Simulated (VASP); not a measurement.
# AlOs (P4mm) in VASP: notebook, part 2 of 2

VASP 6.6.1. The steps go on from the part before.

## (3) Single point, r2SCAN

File POSCAR:

```
AlOs
1.0
    2.9979100000      0.0000000000      0.0000000000
    0.0000000000      2.9979100000      0.0000000000
    0.0000000000      0.0000000000      2.9979100000
Al Os
1 1
Direct
    0.0000000000      0.0000000000      0.0083391429
    0.5000000000      0.5000000000      0.5000000000
```

File INCAR.step1:

```
SYSTEM = AlOs
PREC     = Accurate       ! precision mode
ENCUT    = 520            ! plane-wave cutoff, eV
ISMEAR   = -1             ! smearing method
SIGMA    = 0.15           ! smearing width, eV
LREAL    = .False.        ! projectors in reciprocal space
LASPH    = .True.         ! aspherical terms in the spheres
NELM     = 60             ! most SCF steps
NBANDS   = 12             ! bands
GGA      = PE             ! functional
ALGO     = Normal         ! electronic algorithm
EDIFF    = 1E-4           ! SCF threshold, eV
LWAVE    = .True.         ! write WAVECAR
LCHARG   = .False.        ! write CHGCAR
```

File INCAR.step2:

```
SYSTEM = AlOs
PREC     = Accurate       ! precision mode
ENCUT    = 520            ! plane-wave cutoff, eV
EDIFF    = 1E-6           ! SCF threshold, eV
ISMEAR   = -1             ! smearing method
SIGMA    = 0.15           ! smearing width, eV
LREAL    = .False.        ! projectors in reciprocal space
LASPH    = .True.         ! aspherical terms in the spheres
NELM     = 60             ! most SCF steps
ALGO     = Normal         ! electronic algorithm
ISIF     = 2              ! what is computed and relaxed
LWAVE    = .False.        ! write WAVECAR
LCHARG   = .False.        ! write CHGCAR
METAGGA  = R2SCAN         ! meta-GGA
LMIXTAU  = .True.       
NBANDS   = 12             ! bands
ISTART   = 1
```

File KPOINTS:

```
Automatic mesh
0
Gamma
  5 5 5
  0 0 0
```

Potentials or basis: VASP PAW PBE potentials, release 64 (Al, Os).

On the command line:

```bash
cat potpaw_PBE.64/Al/POTCAR potpaw_PBE.64/Os/POTCAR > POTCAR
cp INCAR.step1 INCAR
mpirun -np 1 vasp_std > vasp.out
cp INCAR.step2 INCAR
mpirun -np 1 vasp_std > vasp.out
```

OUTCAR:

```text
SYSTEM = AlOs
   PREC = Accurate
   ENCUT = 520
   EDIFF = 1E-6
   ISMEAR = -1
   LREAL = .False.
   LASPH = .True.
   NELM = 60
   ISIF = 2
   METAGGA = R2SCAN
   ISTART = 1

 ion  position               nearest neighbor table
   1  0.000  0.000  0.008-   2 2.58   2 2.58   2 2.58   2 2.58   2 2.61   2 2.61   2 2.61   2 2.61

   2  0.500  0.500  0.500-   1 2.58   1 2.58   1 2.58   1 2.58   1 2.61   1 2.61   1 2.61   1 2.61

  LATTYP: Found a simple cubic cell.
 ALAT       =     2.9979100000

  Lattice vectors:

 A1 = (   2.9979100000,   0.0000000000,   0.0000000000)
 A2 = (   0.0000000000,   2.9979100000,   0.0000000000)
 A3 = (   0.0000000000,   0.0000000000,   2.9979100000)

Analysis of symmetry for initial positions (statically):
=====================================================================
 Subroutine PRICEL returns:
 Original cell was already a primitive cell.

 Routine SETGRP: Setting up the symmetry group for a
 simple cubic supercell.

 Subroutine GETGRP returns: Found  8 space group operations
 (whereof  8 operations were pure point group operations)
 out of a pool of 48 trial point group operations.

The static configuration has the point symmetry C_4v.

Analysis of symmetry for dynamics (positions and initial velocities):
=====================================================================
 Subroutine PRICEL returns:
 Original cell was already a primitive cell.

 Routine SETGRP: Setting up the symmetry group for a
 simple cubic supercell.

 Subroutine GETGRP returns: Found  8 space group operations
 (whereof  8 operations were pure point group operations)
 out of a pool of 48 trial point group operations.

The dynamic configuration has the point symmetry C_4v.

 Subroutine INISYM returns: Found  8 space group operations
 (whereof  8 operations are pure point group operations),
 and found     1 'primitive' translations

----------------------------------------------------------------------------------------

                                     Primitive cell

  volume of cell :      26.9436

  direct lattice vectors                    reciprocal lattice vectors
     2.997910000  0.000000000  0.000000000     0.333565717  0.000000000  0.000000000
     0.000000000  2.997910000  0.000000000     0.000000000  0.333565717  0.000000000
     0.000000000  0.000000000  2.997910000     0.000000000  0.000000000  0.333565717

  length of vectors
     2.997910000  2.997910000  2.997910000     0.333565717  0.333565717  0.333565717

  position of ions in fractional coordinates (direct lattice)
     0.000000000  0.000000000  0.008339143
     0.500000000  0.500000000  0.500000000

  ion indices of the primitive-cell ions
   primitive index   ion index
                 1           1
                 2           2

----------------------------------------------------------------------------------------

 KPOINTS: Automatic mesh

Automatic generation of k-mesh.
 Grid dimensions read from file:
 generate k-points for:    5    5    5

 Generating k-lattice:

  Cartesian coordinates                     Fractional coordinates (reciprocal lattice)
[... 33 lines left out ...]
  0.200000  0.400000  0.400000     16.000000
  0.400000  0.400000  0.400000      8.000000
   k-points           NKPTS =     18   k-points in BZ     NKDIM =     18   number of bands    NBANDS=     12
   number of dos      NEDOS =    301   number of ions     NIONS =      2
   total plane-waves  NPLWV =  13824
   dimension x,y,z NGX =    24 NGY =   24 NGZ =   24
   dimension x,y,z NGXF=    48 NGYF=   48 NGZF=   48
   ions per type =               1   1
   NGX,Y,Z   is equivalent  to a cutoff of  13.31, 13.31, 13.31 a.u.
   NGXF,Y,Z  is equivalent  to a cutoff of  26.62, 26.62, 26.62 a.u.
 SYSTEM =  AlOs
   PREC   = accura    normal or accurate (medium, high low for compatibility)
   ISTART =      1    job   : 0-new  1-cont  2-samecut
   ICHARG =      0    charge: 1-file 2-atom 10-const
   ISPIN  =      1    spin polarized calculation?
   LNONCOLLINEAR =      F non collinear calculations
   LSORBIT =      F    spin-orbit coupling
   LASPH  =      T    aspherical Exc in radial PAW
   ENCUT  =  520.0 eV  38.22 Ry    6.18 a.u.   5.57  5.57  5.57*2*pi/ulx,y,z
   NELM   =     60;   NELMIN=  2; NELMDL=  0     # of ELM steps
   EDIFF  = 0.1E-05   stopping-criterion for ELM
   LREAL  =      F    real-space projection
   EDIFFG = 0.1E-04   stopping-criterion for IOM
   NSW    =      0    number of steps for IOM
   IBRION =     -1    ionic relax: 0-MD 1-quasi-New 2-CG
   NFREE  =      0    steps in history (QN), initial steepest desc. (CG)
   ISIF   =      2    stress and relaxation
   ISYM   =      2    0-nonsym 1-usesym 2-fastsym
   POTIM  = 0.5000    time-step for ionic-motion
   TEBEG  =    0.0;   TEEND  =   0.0 temperature during run
   PSTRESS=    0.0 pullay stress
   NELECT =      11.0000    total number of electrons
   NUPDOWN=      -1.0000    fix difference up-down
   EMIN   =  10.00;   EMAX   =-10.00  energy-range for DOS
   EFERMI =   0.00;   METHOD = LEGACY
   ISMEAR =    -1;   SIGMA  =   0.15  broadening in eV -4-tet -1-fermi 0-gaus
   EFERMI_NEDOS =   21; number of points for ismear=-14 and -15
   IALGO  =     38    algorithm
   IMIX   =      4    mixing-type and parameters
     AMIX     =   0.40;   BMIX     =  1.00
     AMIX_MAG =   1.60;   BMIX_MAG =  1.00
  volume/ion in A,a.u.               =      13.47        90.91
  Fermi-wavevector in a.u.,A,eV,Ry     =   1.214471  2.295017 20.067773  1.474940
  Thomas-Fermi vector in A             =   2.349890
   LORBIT       =      0    0 simple, 1 ext, 2 COOP (PROOUT), +10 PAW based schemes
   METAGGA = R2SCAN    functional components
   LHFCALC =     F    Hartree Fock is set to
   AEXX    =    0.0000 exact exchange contribution
   IVDW    =     0    specifies the selected vdW correction
   LEPSILON=     F    determine dielectric tensor
   LRPA    =     F    only Hartree local field effects (RPA)
 non-spin polarized calculation
  energy-cutoff  :      520.00
  volume of cell :       26.94
 maximum number of plane-waves:       739
 NGX is ok and might be reduce to    24
   NGX = 11   NGY = 11   NGZ = 11

 number of electron      11.0000001 magnetization

 Free energy of the ion-electron system (eV)
  ---------------------------------------------------
  ext. energy  EPLUGINS =         0.00000000
  ---------------------------------------------------
  free energy    TOTEN  =       -60.62165675 eV

  energy without entropy =      -60.49477972  energy(sigma->0) =      -60.55821824

 E-fermi :   8.8847     XC(G=0): -13.6847

 val. band max:        8.8723018634   @ k =   0.4000   0.4000   0.2000
 cond. band min:       9.2389426969   @ k =   0.0000   0.0000   0.0000
 fundamental gap:      0.3666408335
 Fermi energy:         8.8846815670

 k-point     1 :       0.0000    0.0000    0.0000
  band No.  band energies     occupation
      1      -2.6453      2.00000
      2       4.5396      2.00000
      3       4.5401      2.00000
      4       9.2389      0.17227
      5       9.2399      0.17126
      6       9.2399      0.17126
      7      14.8556      0.00000
      8      14.8556      0.00000
      9      14.8560      0.00000
     10      20.9360      0.00000
     11      20.9366      0.00000
     12      23.3339      0.00000
[... 241 lines left out ...]
 k-point    18 :       0.4000    0.4000    0.4000
  band No.  band energies     occupation
      1       2.9597      2.00000
      2       3.6949      2.00000
      3       3.6955      2.00000
      4       9.5613      0.02174
      5       9.5614      0.02172
      6       9.6456      0.01246
      7      12.9128      0.00000
      8      14.1289      0.00000
      9      14.1303      0.00000
     10      18.4918      0.00000
     11      19.5551      0.00000
     12      19.5577      0.00000

------------------------ aborting loop because EDIFF is reached ----------------------------------------

  FORCE on cell =-STRESS in cart. coord.  units (eV):
  Direction    XX          YY          ZZ          XY          YZ          ZX
  --------------------------------------------------------------------------------------
  -------------------------------------------------------------------------------------
  Total        0.3028742      0.3028742      0.2906886      0.0000000      0.0000000      0.0000000
  in kB       18.0101426     18.0101426     17.2855342      0.0000000      0.0000000      0.0000000
  external PRESSURE =      17.7686065 kB  Pullay stress =       0.0000000 kB

 VOLUME and BASIS-vectors are now :
 -----------------------------------------------------------------------------
  energy-cutoff  :      520.00
  volume of cell :       26.94
      direct lattice vectors                 reciprocal lattice vectors
     2.997910000  0.000000000  0.000000000     0.333565717  0.000000000  0.000000000
     0.000000000  2.997910000  0.000000000     0.000000000  0.333565717  0.000000000
     0.000000000  0.000000000  2.997910000     0.000000000  0.000000000  0.333565717

 POSITION                                       TOTAL-FORCE (eV/Angst)
 -----------------------------------------------------------------------------------
      0.00000      0.00000      0.02500         0.000000     -0.000000     -0.238742
      1.49896      1.49896      1.49896         0.000000      0.000000      0.238742
 -----------------------------------------------------------------------------------
    total drift:                                0.000000     -0.000000      0.000686

  FREE ENERGIE OF THE ION-ELECTRON SYSTEM (eV)
  ---------------------------------------------------
  free  energy   TOTEN  =       -60.6216567534 eV

  energy  without entropy=      -60.4947797175  energy(sigma->0) =      -60.55821824
```

Wall time 8.9 s (1 thread of Intel Xeon 6975P-C (Granite Rapids), shared host); peak memory 0.14 GiB.

What came out:

```yaml
Free_energy: -60.6217 eV
Pressure: 1.8 GPa
Largest_force: 0.239 eV/Å
Band_gap_on_the_k_mesh: none (metal or under the smearing width)
```

Forces on the atoms (eV/Å):
```
Al   0.000  0.000 -0.239
Os   0.000  0.000  0.239
```

Caveat: the k mesh is coarse (spacing up to 0.42 Å⁻¹), so the values aren't converged; the PAW data sets were made with another functional, which shifts forces and pressure a little.

## (4) Single point, r2SCAN

POSCAR, as its differences from that of step 3:

```diff
@@ -8,3 +8,3 @@
 Direct
-    0.0000000000      0.0000000000      0.0083391429
+    0.0000000000      0.0000000000      0.0166782859
     0.5000000000      0.5000000000      0.5000000000
```

INCAR.step1, as its differences from that of step 3:

```diff
@@ -7,3 +7,3 @@
 LASPH    = .True.         ! aspherical terms in the spheres
-NELM     = 60             ! most SCF steps
+NELM     = 80             ! most SCF steps
 NBANDS   = 12             ! bands
```

INCAR.step2, as its differences from that of step 3:

```diff
@@ -8,3 +8,3 @@
 LASPH    = .True.         ! aspherical terms in the spheres
-NELM     = 60             ! most SCF steps
+NELM     = 80             ! most SCF steps
 ALGO     = Normal         ! electronic algorithm
```

File KPOINTS:

```
regular mesh
0
Gamma
  5 5 5
  0 0 0
```

On the command line:

```bash
cat potpaw_PBE.64/Al/POTCAR potpaw_PBE.64/Os/POTCAR > POTCAR
cp INCAR.step1 INCAR
mpirun -np 1 vasp_std > vasp.out
cp INCAR.step2 INCAR
mpirun -np 1 vasp_std > vasp.out
```

It took 8.9 s on 1 thread of Intel Xeon 6975P-C (Granite Rapids), shared host; peak memory 0.14 GiB.

The run converged. Its results:

```yaml
Free_energy: -60.6127 eV
Pressure: 2.0 GPa
Largest_force: 0.478 eV/Å
Band_gap_on_the_k_mesh: none (metal or under the smearing width)
```

Forces on the atoms (eV/Å):
```
Al   0.000  0.000 -0.478
Os   0.000  0.000  0.478
```

Stress tensor (GPa, compression positive):
```
2.04 0.00 0.00
0.00 2.04 0.00
0.00 0.00 1.78
```

Levels at points of the mesh, in eV from the Fermi level:
| k point | band 4 | band 5 | band 6 | band 7 | band 8 | band 9 |
| --- | --- | --- | --- | --- | --- | --- |
| (0.00, 0.00, 0.00) | 0.35 | 0.36 | 0.36 | 5.97 | 5.97 | 5.98 |

Caveat: the k mesh is coarse (spacing up to 0.42 Å⁻¹), so the values aren't converged; the PAW data sets were made with another functional, which shifts forces and pressure a little. Spin-orbit coupling is left out, which matters for the levels of Os.
